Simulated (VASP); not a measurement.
A run of VASP 6.6.1:

The input INCAR:

```
SYSTEM = LuNiC2
  PREC = Accurate
  ENCUT = 600
  EDIFF = 1E-7
  ISMEAR = -1
  SIGMA = 0.05
  LREAL = .False.
  LASPH = .True.
  NELM = 100
  ALGO = Normal
  ISIF = 3
  LWAVE = .False.
  LCHARG = .False.
  ISPIN = 2
  MAGMOM = 0 1 0 0
  LORBIT = 11
  LMAXMIX = 4
  GGA = RP
  IBRION = 2
  NSW = 40
  EDIFFG = -0.005
```

KPOINTS

```
regular mesh
0
Gamma
  6 6 6
  0 0 0
```

Contents of POSCAR:

```
LuNiC2
1.0
    3.4477031900      0.0000000000      0.0000000000
    0.0000000000      2.2283648400      2.9569991500
    0.0000000000     -2.2283648400      2.9569991500
Lu Ni C
1 1 2
Direct
    0.0000000000      0.9982328700      0.9982328700
    0.5000000000      0.3889052300      0.3889052300
    0.5000000000      0.5447908500      0.8530720600
    0.5000000000      0.8530720600      0.5447908500
```

Potentials or basis: VASP PAW PBE potentials, release 64 (Lu, Ni, C).

The run is started by

```bash
$ cat potpaw_PBE.64/Lu/POTCAR potpaw_PBE.64/Ni/POTCAR potpaw_PBE.64/C/POTCAR > POTCAR
$ mpirun -np 1 vasp_std > vasp.out
```

Hardware: 1 thread of Intel(R) Xeon(R) Platinum 8488C (Sapphire Rapids), with other jobs on the host.

How long does it take, and how much memory?

Run time: 23 min on 1 thread of Intel(R) Xeon(R) Platinum 8488C (Sapphire Rapids), on a shared host, peak memory 0.33 GiB. Counts: scf iterations 196, k points 52, ion steps 22.
